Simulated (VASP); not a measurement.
# CsCaF3 (Pm-3m) in VASP: further runs

The runs below take CsCaF3 through single point, relaxation of cell and atoms, with r2SCAN.

Everything below comes from runs of VASP 6.6.1. Logs are shortened: lines on timing, memory, paths and dates and some standing lists are left out, and cuts for length are marked.

## Step 1: The structure

The structure is cubic, space group Pm-3m (No. 221). Conventional cell: a = 4.517 Å, b = 4.517 Å, c = 4.517 Å, α = 90.00°, β = 90.00°, γ = 90.00°. Cs (site symmetry m-3m) has 12 F at 3.19 Å as nearest neighbours. Ca (site symmetry m-3m) is surrounded by 6 F at 2.26 Å. Around F (site symmetry 4/mmm) lie 2 Ca at 2.26 Å.

The cell comes from a database or a generator and needn't be the stable form of this composition.

## Step 2: Single point, r2SCAN

POSCAR reads:

```
CsCaF3
1.0
    4.5172524708      0.0000000000      0.0000000000
    0.0000000000      4.5172524708      0.0000000000
    0.0000000000      0.0000000000      4.5172524708
Cs Ca F
1 1 3
Direct
    0.0000000000      0.0000000000      0.0000000000
    0.5000000000      0.5000000000      0.5000000000
    0.0000000000      0.5000000000      0.5000000000
    0.5000000000      0.0000000000      0.5000000000
    0.5000000000      0.5000000000      0.0000000000
```

INCAR.step1 reads:

```
PREC     = Accurate       # precision mode
ENCUT    = 520            # plane-wave cutoff, eV
ISMEAR   = -5             # smearing method
SIGMA    = 0.02           # smearing width, eV
LREAL    = False          # projectors in reciprocal space
LASPH    = True           # aspherical terms in the spheres
NELM     = 100            # most SCF steps
NBANDS   = 28             # bands
GGA      = PE             # functional
ALGO     = Normal         # electronic algorithm
EDIFF    = 1E-4           # SCF threshold, eV
LWAVE    = True           # write WAVECAR
LCHARG   = False          # write CHGCAR
```

INCAR.step2 reads:

```
PREC     = Accurate       # precision mode
ENCUT    = 520            # plane-wave cutoff, eV
EDIFF    = 1E-6           # SCF threshold, eV
ISMEAR   = 0              # smearing method
SIGMA    = 0.02           # smearing width, eV
LREAL    = False          # projectors in reciprocal space
LASPH    = True           # aspherical terms in the spheres
NELM     = 100            # most SCF steps
ALGO     = Normal         # electronic algorithm
ISIF     = 2              # what is computed and relaxed
LWAVE    = False          # write WAVECAR
LCHARG   = False          # write CHGCAR
METAGGA  = R2SCAN         # meta-GGA
LMIXTAU  = True         
LORBIT   = 10             # projections on sites
NBANDS   = 28             # bands
ISTART   = 1
```

KPOINTS reads:

```
regular mesh
0
Gamma
  6 6 6
```

Potentials or basis: VASP PAW PBE potentials, release 64 (Cs_sv, Ca_sv, F).

Command:

```
cat potpaw_PBE.64/Cs_sv/POTCAR potpaw_PBE.64/Ca_sv/POTCAR potpaw_PBE.64/F/POTCAR > POTCAR
cp INCAR.step1 INCAR
mpirun -np 1 vasp_std > vasp.out
cp INCAR.step2 INCAR
mpirun -np 1 vasp_std > vasp.out
```

OUTCAR:

```text
PREC = Accurate
   ENCUT = 520
   EDIFF = 1E-6
   ISMEAR = 0
   LREAL = False
   LASPH = True
   NELM = 100
   ISIF = 2
   METAGGA = R2SCAN
   LORBIT = 10
   ISTART = 1

 ion  position               nearest neighbor table
   1  0.000  0.000  0.000-
   2  0.500  0.500  0.500-   3 2.26   4 2.26   5 2.26   5 2.26   4 2.26   3 2.26
   3  0.000  0.500  0.500-   2 2.26   2 2.26
   4  0.500  0.000  0.500-   2 2.26   2 2.26
   5  0.500  0.500  0.000-   2 2.26   2 2.26

  LATTYP: Found a simple cubic cell.
 ALAT       =     4.5172524708

  Lattice vectors:

 A1 = (   4.5172524708,   0.0000000000,   0.0000000000)
 A2 = (   0.0000000000,   4.5172524708,   0.0000000000)
 A3 = (   0.0000000000,   0.0000000000,   4.5172524708)

Analysis of symmetry for initial positions (statically):
=====================================================================
 Subroutine PRICEL returns:
 Original cell was already a primitive cell.

 Routine SETGRP: Setting up the symmetry group for a
 simple cubic supercell.

 Subroutine GETGRP returns: Found 48 space group operations
 (whereof 48 operations were pure point group operations)
 out of a pool of 48 trial point group operations.

The static configuration has the point symmetry O_h .

Analysis of symmetry for dynamics (positions and initial velocities):
=====================================================================
 Subroutine PRICEL returns:
 Original cell was already a primitive cell.

 Routine SETGRP: Setting up the symmetry group for a
 simple cubic supercell.

 Subroutine GETGRP returns: Found 48 space group operations
 (whereof 48 operations were pure point group operations)
 out of a pool of 48 trial point group operations.

The dynamic configuration has the point symmetry O_h .

 Subroutine INISYM returns: Found 48 space group operations
 (whereof 48 operations are pure point group operations),
 and found     1 'primitive' translations

----------------------------------------------------------------------------------------

                                     Primitive cell

  volume of cell :      92.1771

  direct lattice vectors                    reciprocal lattice vectors
     4.517252471  0.000000000  0.000000000     0.221373502  0.000000000  0.000000000
     0.000000000  4.517252471  0.000000000     0.000000000  0.221373502  0.000000000
     0.000000000  0.000000000  4.517252471     0.000000000  0.000000000  0.221373502

  length of vectors
     4.517252471  4.517252471  4.517252471     0.221373502  0.221373502  0.221373502

  position of ions in fractional coordinates (direct lattice)
     0.000000000  0.000000000  0.000000000
     0.500000000  0.500000000  0.500000000
     0.000000000  0.500000000  0.500000000
     0.500000000  0.000000000  0.500000000
     0.500000000  0.500000000  0.000000000

  ion indices of the primitive-cell ions
   primitive index   ion index
                 1           1
                 2           2
                 3           3
                 4           4
                 5           5

----------------------------------------------------------------------------------------

 KPOINTS: regular mesh

Automatic generation of k-mesh.
 Grid dimensions read from file:
 generate k-points for:    6    6    6

 Generating k-lattice:

  Cartesian coordinates                     Fractional coordinates (reciprocal lattice)
     0.036895584  0.000000000  0.000000000     0.166666667  0.000000000  0.000000000
     0.000000000  0.036895584  0.000000000     0.000000000  0.166666667  0.000000000
     0.000000000  0.000000000  0.036895584     0.000000000  0.000000000  0.166666667

  Length of vectors
     0.036895584  0.036895584  0.036895584

  Shift w.r.t. Gamma in fractional coordinates (k-lattice)
     0.000000000  0.000000000  0.000000000

 Subroutine IBZKPT returns following result:
 ===========================================

 Found     20 irreducible k-points:

 Following reciprocal coordinates:
            Coordinates               Weight
  0.000000  0.000000  0.000000      1.000000
[... 52 lines left out ...]
      2     -22.8286      2.00000
      3     -22.4864      2.00000
      4     -22.4061      2.00000
      5     -19.9144      2.00000
      6     -19.3479      2.00000
[... 20 lines left out ...]
     27       9.2991      0.00000
     28       9.5345      0.00000

 k-point     5 :       0.1667    0.1667    0.0000
  band No.  band energies     occupation
      1     -39.0985      2.00000
      2     -22.6242      2.00000
      3     -22.5216      2.00000
      4     -22.4334      2.00000
      5     -19.8935      2.00000
      6     -19.3501      2.00000
[... 20 lines left out ...]
     27       9.6441      0.00000
     28       9.9792      0.00000

 k-point     6 :       0.3333    0.1667    0.0000
  band No.  band energies     occupation
      1     -39.0963      2.00000
      2     -22.7477      2.00000
      3     -22.5599      2.00000
      4     -22.4362      2.00000
      5     -19.9083      2.00000
      6     -19.3480      2.00000
[... 339 lines left out ...]
      5     -19.9058      2.00000
      6     -18.8879      2.00000
[... 20 lines left out ...]
     27       9.9400      0.00000
     28       9.9400      0.00000

 k-point    18 :       0.5000    0.3333    0.3333
  band No.  band energies     occupation
      1     -39.0895      2.00000
      2     -22.8083      2.00000
      3     -22.7336      2.00000
      4     -22.7161      2.00000
      5     -19.9027      2.00000
      6     -18.8855      2.00000
[... 20 lines left out ...]
     27       9.8571      0.00000
     28      10.7781      0.00000

 k-point    19 :       0.5000    0.5000    0.3333
  band No.  band energies     occupation
      1     -39.0883      2.00000
      2     -22.8061      2.00000
      3     -22.8061      2.00000
      4     -22.7236      2.00000
      5     -19.8974      2.00000
      6     -18.8831      2.00000
[... 20 lines left out ...]
     27      10.2727      0.00000
     28      10.9195      0.00000

 k-point    20 :       0.5000    0.5000    0.5000
  band No.  band energies     occupation
      1     -39.0872      2.00000
      2     -22.8048      2.00000
      3     -22.8048      2.00000
      4     -22.8048      2.00000
      5     -19.8897      2.00000
      6     -18.7397      2.00000
[... 20 lines left out ...]
     27      11.1958      0.00000
     28      11.1958      0.00000

------------------------ aborting loop because EDIFF is reached ----------------------------------------

  FORCE on cell =-STRESS in cart. coord.  units (eV):
  Direction    XX          YY          ZZ          XY          YZ          ZX
  --------------------------------------------------------------------------------------
  -------------------------------------------------------------------------------------
  Total        0.1845641      0.1845641      0.1845641     -0.0000000     -0.0000000      0.0000000
  in kB        3.2080020      3.2080020      3.2080020     -0.0000000     -0.0000000      0.0000000
  external PRESSURE =       3.2080020 kB  Pullay stress =       0.0000000 kB

 VOLUME and BASIS-vectors are now :
 -----------------------------------------------------------------------------
  energy-cutoff  :      520.00
  volume of cell :       92.18
      direct lattice vectors                 reciprocal lattice vectors
     4.517252471  0.000000000  0.000000000     0.221373502  0.000000000  0.000000000
     0.000000000  4.517252471  0.000000000     0.000000000  0.221373502  0.000000000
     0.000000000  0.000000000  4.517252471     0.000000000  0.000000000  0.221373502

 POSITION                                       TOTAL-FORCE (eV/Angst)
 -----------------------------------------------------------------------------------
      0.00000      0.00000      0.00000         0.000000      0.000000      0.000000
      2.25863      2.25863      2.25863         0.000000      0.000000      0.000000
      0.00000      2.25863      2.25863         0.000000      0.000000      0.000000
      2.25863      0.00000      2.25863         0.000000      0.000000      0.000000
      2.25863      2.25863      0.00000         0.000000      0.000000      0.000000
 -----------------------------------------------------------------------------------
    total drift:                                0.000000      0.000000      0.000000

  FREE ENERGIE OF THE ION-ELECTRON SYSTEM (eV)
  ---------------------------------------------------
  free  energy   TOTEN  =       -60.0178751984 eV

  energy  without entropy=      -60.0178751984  energy(sigma->0) =      -60.01787520

 total charge

# of ion       s       p       d       tot
------------------------------------------
    1        1.849   4.730   0.026   6.605
    2        2.025   5.881   0.233   8.139
    3        1.736   4.395   0.000   6.132
    4        1.736   4.395   0.000   6.132
    5        1.736   4.395   0.000   6.132
--------------------------------------------------
tot          9.083  23.797   0.258  33.139
```

Wall time 63 s (1 thread of Intel Xeon 6975P-C (Granite Rapids), shared host); peak memory 0.24 GiB.

Results:

```yaml
Free_energy: -60.0179 eV
Pressure: 0.3 GPa
Band_gap_on_the_k_mesh: 8.02 eV, indirect (least direct gap 8.04 eV)
Valence_electrons_inside_the_program's_atomic_spheres: Cs 6.61; Ca 8.14; F 6.13
```

Levels at points of the mesh, in eV from the valence-band top:
```
           k point  band 16  band 17  band 18  band 19  band 20  band 21  band 22  band 23  band 24  band 25
(0.00, 0.00, 0.00)    -0.38    -0.38    -0.02    -0.02    -0.02     8.02     8.82     8.82     9.34     9.34
(0.50, 0.00, 0.00)    -0.53    -0.38    -0.38    -0.24    -0.24     9.55     9.79     9.83    10.45    10.45
(0.50, 0.50, 0.00)    -0.69    -0.47    -0.18    -0.18    -0.01     9.58     9.91     9.91    10.08    11.43
(0.50, 0.50, 0.50)    -0.46    -0.46     0.00     0.00     0.00     9.73     9.73     9.73    10.98    10.98
```

Caveat: the PAW data sets were made with another functional, which shifts forces and pressure a little; spin-orbit coupling is left out, which moves the levels of the heavy elements. A k mesh can miss the band edges.

## Step 3: Single point, r2SCAN

This run uses another cell than the first one, of 17.33 Å³/atom, 0.940 times its volume.

Edit POSCAR of step 2 so:

```diff
@@ -2,5 +2,5 @@
 1.0
-    4.5172524708      0.0000000000      0.0000000000
-    0.0000000000      4.5172524708      0.0000000000
-    0.0000000000      0.0000000000      4.5172524708
+    4.4250377700      0.0000000000      0.0000000000
+    0.0000000000      4.4250377700      0.0000000000
+    0.0000000000      0.0000000000      4.4250377700
 Cs Ca F
```

INCAR.step1 reads:

```
SYSTEM = CsCaF3
PREC     = Accurate       ! precision mode
ENCUT    = 520            ! plane-wave cutoff, eV
ISMEAR   = 0              ! smearing method
SIGMA    = 0.02           ! smearing width, eV
LREAL    = .False.        ! projectors in reciprocal space
LASPH    = .True.         ! aspherical terms in the spheres
NELM     = 100            ! most SCF steps
NBANDS   = 28             ! bands
GGA      = PE             ! functional
ALGO     = Normal         ! electronic algorithm
EDIFF    = 1E-4           ! SCF threshold, eV
LWAVE    = .True.         ! write WAVECAR
LCHARG   = .False.        ! write CHGCAR
```

INCAR.step2 reads:

```
SYSTEM = CsCaF3
PREC     = Accurate       ! precision mode
ENCUT    = 520            ! plane-wave cutoff, eV
EDIFF    = 1E-7           ! SCF threshold, eV
ISMEAR   = 0              ! smearing method
SIGMA    = 0.02           ! smearing width, eV
LREAL    = .False.        ! projectors in reciprocal space
LASPH    = .True.         ! aspherical terms in the spheres
NELM     = 100            ! most SCF steps
ALGO     = Normal         ! electronic algorithm
ISIF     = 2              ! what is computed and relaxed
LWAVE    = .False.        ! write WAVECAR
LCHARG   = .True.         ! write CHGCAR
METAGGA  = R2SCAN         ! meta-GGA
LMIXTAU  = .True.       
LELF     = .True.         ! ELF
LVHAR    = .True.       
NBANDS   = 28             ! bands
ISTART   = 1
```

KPOINTS reads:

```
Automatic mesh
0
Gamma
  6 6 6
  0 0 0
```

Potentials or basis: VASP PAW PBE potentials, release 64 (Cs_sv, Ca_sv, F).

Command:

```
cat potpaw_PBE.64/Cs_sv/POTCAR potpaw_PBE.64/Ca_sv/POTCAR potpaw_PBE.64/F/POTCAR > POTCAR
cp INCAR.step1 INCAR
mpirun -np 1 vasp_std > vasp.out
cp INCAR.step2 INCAR
mpirun -np 1 vasp_std > vasp.out
```

It took 69 s on 1 thread of Intel Xeon 6975P-C (Granite Rapids), shared host; peak memory 0.24 GiB.

Results (log left out):

```
Free energy            : -59.9316 eV
Pressure               : 4.4 GPa
Band gap on the k mesh : 8.44 eV, direct
```

Levels at points of the mesh, in eV from the valence-band top:
```
           k point  band 17  band 18  band 19  band 20  band 21  band 22  band 23  band 24
(0.00, 0.00, 0.00)    -0.45     0.00     0.00     0.00     8.44     8.92     8.92     9.51
(0.50, 0.00, 0.00)    -0.41    -0.41    -0.23    -0.23     9.88     9.95    10.06    10.78
(0.50, 0.50, 0.00)    -0.43    -0.16    -0.16    -0.04     9.86    10.18    10.18    10.41
(0.50, 0.50, 0.50)    -0.41    -0.03    -0.03    -0.03     9.95     9.95     9.95    11.39
```

Caveat: the PAW data sets were made with another functional, which shifts forces and pressure a little; spin-orbit coupling is left out, which moves the levels of the heavy elements.

## Step 4: Single point, r2SCAN

Edit POSCAR of step 3 so:

```diff
@@ -2,5 +2,5 @@
 1.0
-    4.4250377700      0.0000000000      0.0000000000
-    0.0000000000      4.4250377700      0.0000000000
-    0.0000000000      0.0000000000      4.4250377700
+    4.5172524708      0.0000000000      0.0000000000
+    0.0000000000      4.5172524708      0.0000000000
+    0.0000000000      0.0000000000      4.5172524708
 Cs Ca F
```

INCAR.step1 reads:

```
SYSTEM = CsCaF3
ALGO = Normal
EDIFF = 1E-4
ENCUT = 520
GGA = PE
ISMEAR = 0
LASPH = .True.
LCHARG = .False.
LREAL = .False.
LWAVE = .True.
NBANDS = 28
NELM = 100
PREC = Accurate
SIGMA = 0.02
```

INCAR.step2 reads:

```
SYSTEM = CsCaF3
ALGO = Normal
EDIFF = 1E-6
ENCUT = 520
ISIF = 2
ISMEAR = 0
ISTART = 1
LASPH = .True.
LCHARG = .False.
LMIXTAU = .True.
LREAL = .False.
LWAVE = .False.
METAGGA = R2SCAN
NBANDS = 28
NELM = 100
PREC = Accurate
SIGMA = 0.02
```

KPOINTS reads:

```
k-points
0
Gamma
  6 6 6
  0 0 0
```

Command:

```
cat potpaw_PBE.64/Cs_sv/POTCAR potpaw_PBE.64/Ca_sv/POTCAR potpaw_PBE.64/F/POTCAR > POTCAR
cp INCAR.step1 INCAR
mpirun -np 1 vasp_std > vasp.out
cp INCAR.step2 INCAR
mpirun -np 1 vasp_std > vasp.out
```

Run time: 62 s. Hardware: 1 thread of Intel Xeon 6975P-C (Granite Rapids), shared host; peak memory 0.24 GiB.

It converged, with:

- Free energy: -60.0179 eV
- Pressure: 0.3 GPa
- Band gap on the k mesh: 8.02 eV, indirect (least direct gap 8.04 eV)

Levels at points of the mesh, in eV from the valence-band top:
| k point | band 18 | band 19 | band 20 | band 21 | band 22 | band 23 |
| --- | --- | --- | --- | --- | --- | --- |
| (0.00, 0.00, 0.00) | -0.02 | -0.02 | -0.02 | 8.02 | 8.82 | 8.82 |
| (0.50, 0.00, 0.00) | -0.38 | -0.24 | -0.24 | 9.55 | 9.79 | 9.83 |
| (0.50, 0.50, 0.00) | -0.18 | -0.18 | -0.01 | 9.58 | 9.91 | 9.91 |
| (0.50, 0.50, 0.50) | 0.00 | 0.00 | 0.00 | 9.73 | 9.73 | 9.73 |

Caveat: the PAW data sets were made with another functional, which shifts forces and pressure a little; spin-orbit coupling is left out, which moves the levels of the heavy elements. A k mesh can miss the band edges.

## Step 5: Relaxation of cell and atoms, r2SCAN

This run uses another cell than the first one, of 18.48 Å³/atom, 1.002 times its volume.

Edit POSCAR of step 4 so:

```diff
@@ -2,5 +2,5 @@
 1.0
-    4.5172524708      0.0000000000      0.0000000000
-    0.0000000000      4.5172524708      0.0000000000
-    0.0000000000      0.0000000000      4.5172524708
+    4.5205310300      0.0000000000      0.0000000000
+    0.0000000000      4.5205310300      0.0000000000
+    0.0000000000      0.0000000000      4.5205310300
 Cs Ca F
```

INCAR.step1 reads:

```
SYSTEM = CsCaF3
  PREC = Accurate
  ENCUT = 600
  ISMEAR = 0
  SIGMA = 0.02
  LREAL = .False.
  LASPH = .True.
  NELM = 100
  GGA = PE
  ALGO = Normal
  EDIFF = 1E-4
  LWAVE = .True.
  LCHARG = .False.
```

INCAR.step2 reads:

```
SYSTEM = CsCaF3
  PREC = Accurate
  ENCUT = 600
  EDIFF = 1E-6
  ISMEAR = 0
  SIGMA = 0.02
  LREAL = .False.
  LASPH = .True.
  NELM = 100
  ALGO = Normal
  ISIF = 3
  LWAVE = .False.
  LCHARG = .False.
  METAGGA = R2SCAN
  LMIXTAU = .True.
  IBRION = 2
  NSW = 100
  EDIFFG = -0.005
  ISTART = 1
```

KPOINTS reads:

```
regular mesh
0
Gamma
  6 6 6
  0 0 0
```

Command:

```
cat potpaw_PBE.64/Cs_sv/POTCAR potpaw_PBE.64/Ca_sv/POTCAR potpaw_PBE.64/F/POTCAR > POTCAR
cp INCAR.step1 INCAR
mpirun -np 1 vasp_std > vasp.out
cp INCAR.step2 INCAR
mpirun -np 1 vasp_std > vasp.out
```

Run time: 4.1 min. Hardware: 1 thread of Intel Xeon Platinum 8259CL at 2.50GHz (Skylake/Cascade Lake), shared host; peak memory 0.26 GiB.

Results (log left out):

- Free energy: -60.0282 eV
- Relaxed volume: 18.51 Å³/atom
- Relaxed cell: a = 4.524 Å, b = 4.524 Å, c = 4.524 Å, α = 90.00°, β = 90.00°, γ = 90.00°
- Space group after relaxing (to 0.05 Å): Pm-3m (No. 221)
- Energy gained by relaxing: 0.0 meV/atom
- Ionic steps: 2
- Pressure after relaxing: 0.0 GPa
- Band gap on the k mesh: 7.99 eV, indirect (least direct gap 8.02 eV)

Final structure:
```
Cs Ca F
1.0
     4.52358    0.00000    0.00000
     0.00000    4.52358    0.00000
     0.00000    0.00000    4.52358
Cs Ca F
1 1 3
Direct
  0.00000 0.00000 0.00000
  0.50000 0.50000 0.50000
  0.00000 0.50000 0.50000
  0.50000 0.00000 0.50000
  0.50000 0.50000 0.00000
```

Levels at points of the mesh, in eV from the valence-band top:
```tsv
k point	band 16	band 17	band 18	band 19	band 20	band 21	band 22	band 23	band 24
(0.00, 0.00, 0.00)	-0.38	-0.38	-0.02	-0.02	-0.02	7.99	8.82	8.82	9.32
(0.50, 0.00, 0.00)	-0.52	-0.38	-0.38	-0.24	-0.24	9.53	9.78	9.81	10.42
(0.50, 0.50, 0.00)	-0.68	-0.47	-0.18	-0.18	-0.01	9.56	9.89	9.89	10.06
(0.50, 0.50, 0.50)	-0.46	-0.46	0.00	0.00	0.00	9.71	9.71	9.71	10.95
```

Caveat: the PAW data sets were made with another functional, which shifts forces and pressure a little; spin-orbit coupling is left out, which moves the levels of the heavy elements. r2SCAN opens gaps a little over a GGA but as a rule still falls short of measured ones.

## Step 6: The runs side by side

| task | cell | cutoff (eV) | gap on the mesh (eV) | pressure (GPa) |
| --- | --- | --- | --- | --- |
| single point | Pm-3m, 18.44 Å³/atom | 520 | 8.02 | 0.3 |
| single point | Pm-3m, 17.33 Å³/atom | 520 | 8.44 | 4.4 |
| relaxation of cell and atoms | relaxed | 600 | 7.99 | 0.0 |

Alike in all rows: level r2SCAN; potentials or basis VASP PAW PBE potentials, release 64 (Cs_sv, Ca_sv, F); no spin polarisation; k mesh 6 × 6 × 6; smearing gaussian 0.02 eV.

Caveats: the PAW data sets were made with another functional, which shifts forces and pressure a little; spin-orbit coupling is left out, which moves the levels of the heavy elements.

Total energies depend on the potentials used, so only differences within one code and one set of settings carry meaning.
